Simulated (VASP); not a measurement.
Here is a VASP 6.6.1 calculation.

The input INCAR:

```
SYSTEM = SrSn2As2
ALGO = Normal
EDIFF = 1E-6
ENCUT = 520
GGA = PS
ISIF = 2
ISMEAR = 0
LASPH = .TRUE.
LCHARG = .FALSE.
LREAL = .FALSE.
LWAVE = .FALSE.
NBANDS = 32
NELM = 80
PREC = Accurate
SIGMA = 0.01
```

The input KPOINTS:

```
k-points
0
G
  5 5 5
  0 0 0
```

File POSCAR:

```
SrSn2As2
1.0
    2.1829245204      1.2603117834      9.2516401706
   -2.1829245204      1.2603117834      9.2516401706
    0.0000000000     -2.5206246053      9.2516401706
Sr Sn As
1 2 2
Direct
    0.0000000000      0.0000000000      0.0000000000
    0.2086000000      0.2086000000      0.2086000000
    0.7914000000      0.7914000000      0.7914000000
    0.4073600000      0.4073600000      0.4073600000
    0.5926400000      0.5926400000      0.5926400000
```

Potentials or basis: VASP PAW PBE potentials, release 64 (Sr_sv, Sn_d, As).

Command:

```sh
$ cat potpaw_PBE.64/Sr_sv/POTCAR potpaw_PBE.64/Sn_d/POTCAR potpaw_PBE.64/As/POTCAR > POTCAR
$ mpirun -np 1 vasp_std > vasp.out
```

Estimate the largest force.

0.375 eV/Å.

Predict the band gap on the k mesh.

0.09 eV, direct.

Forces on the atoms (eV/Å):
```
Sr   0.000  0.000  0.000
Sn   0.000  0.000  0.375
Sn   0.000  0.000 -0.375
As   0.000  0.000  0.131
As   0.000  0.000 -0.131
```

Caveat: the PAW data sets were made with another functional, which shifts forces and pressure a little; spin-orbit coupling is left out, which moves the levels of the heavy elements. A k mesh can miss the band edges.

Cost: the PBEsol single point behind this (5 atoms in its input) took 5.9 min of wall time on one MPI rank of AMD EPYC 7R13 (Zen 3). The host was shared, so the time is rough.
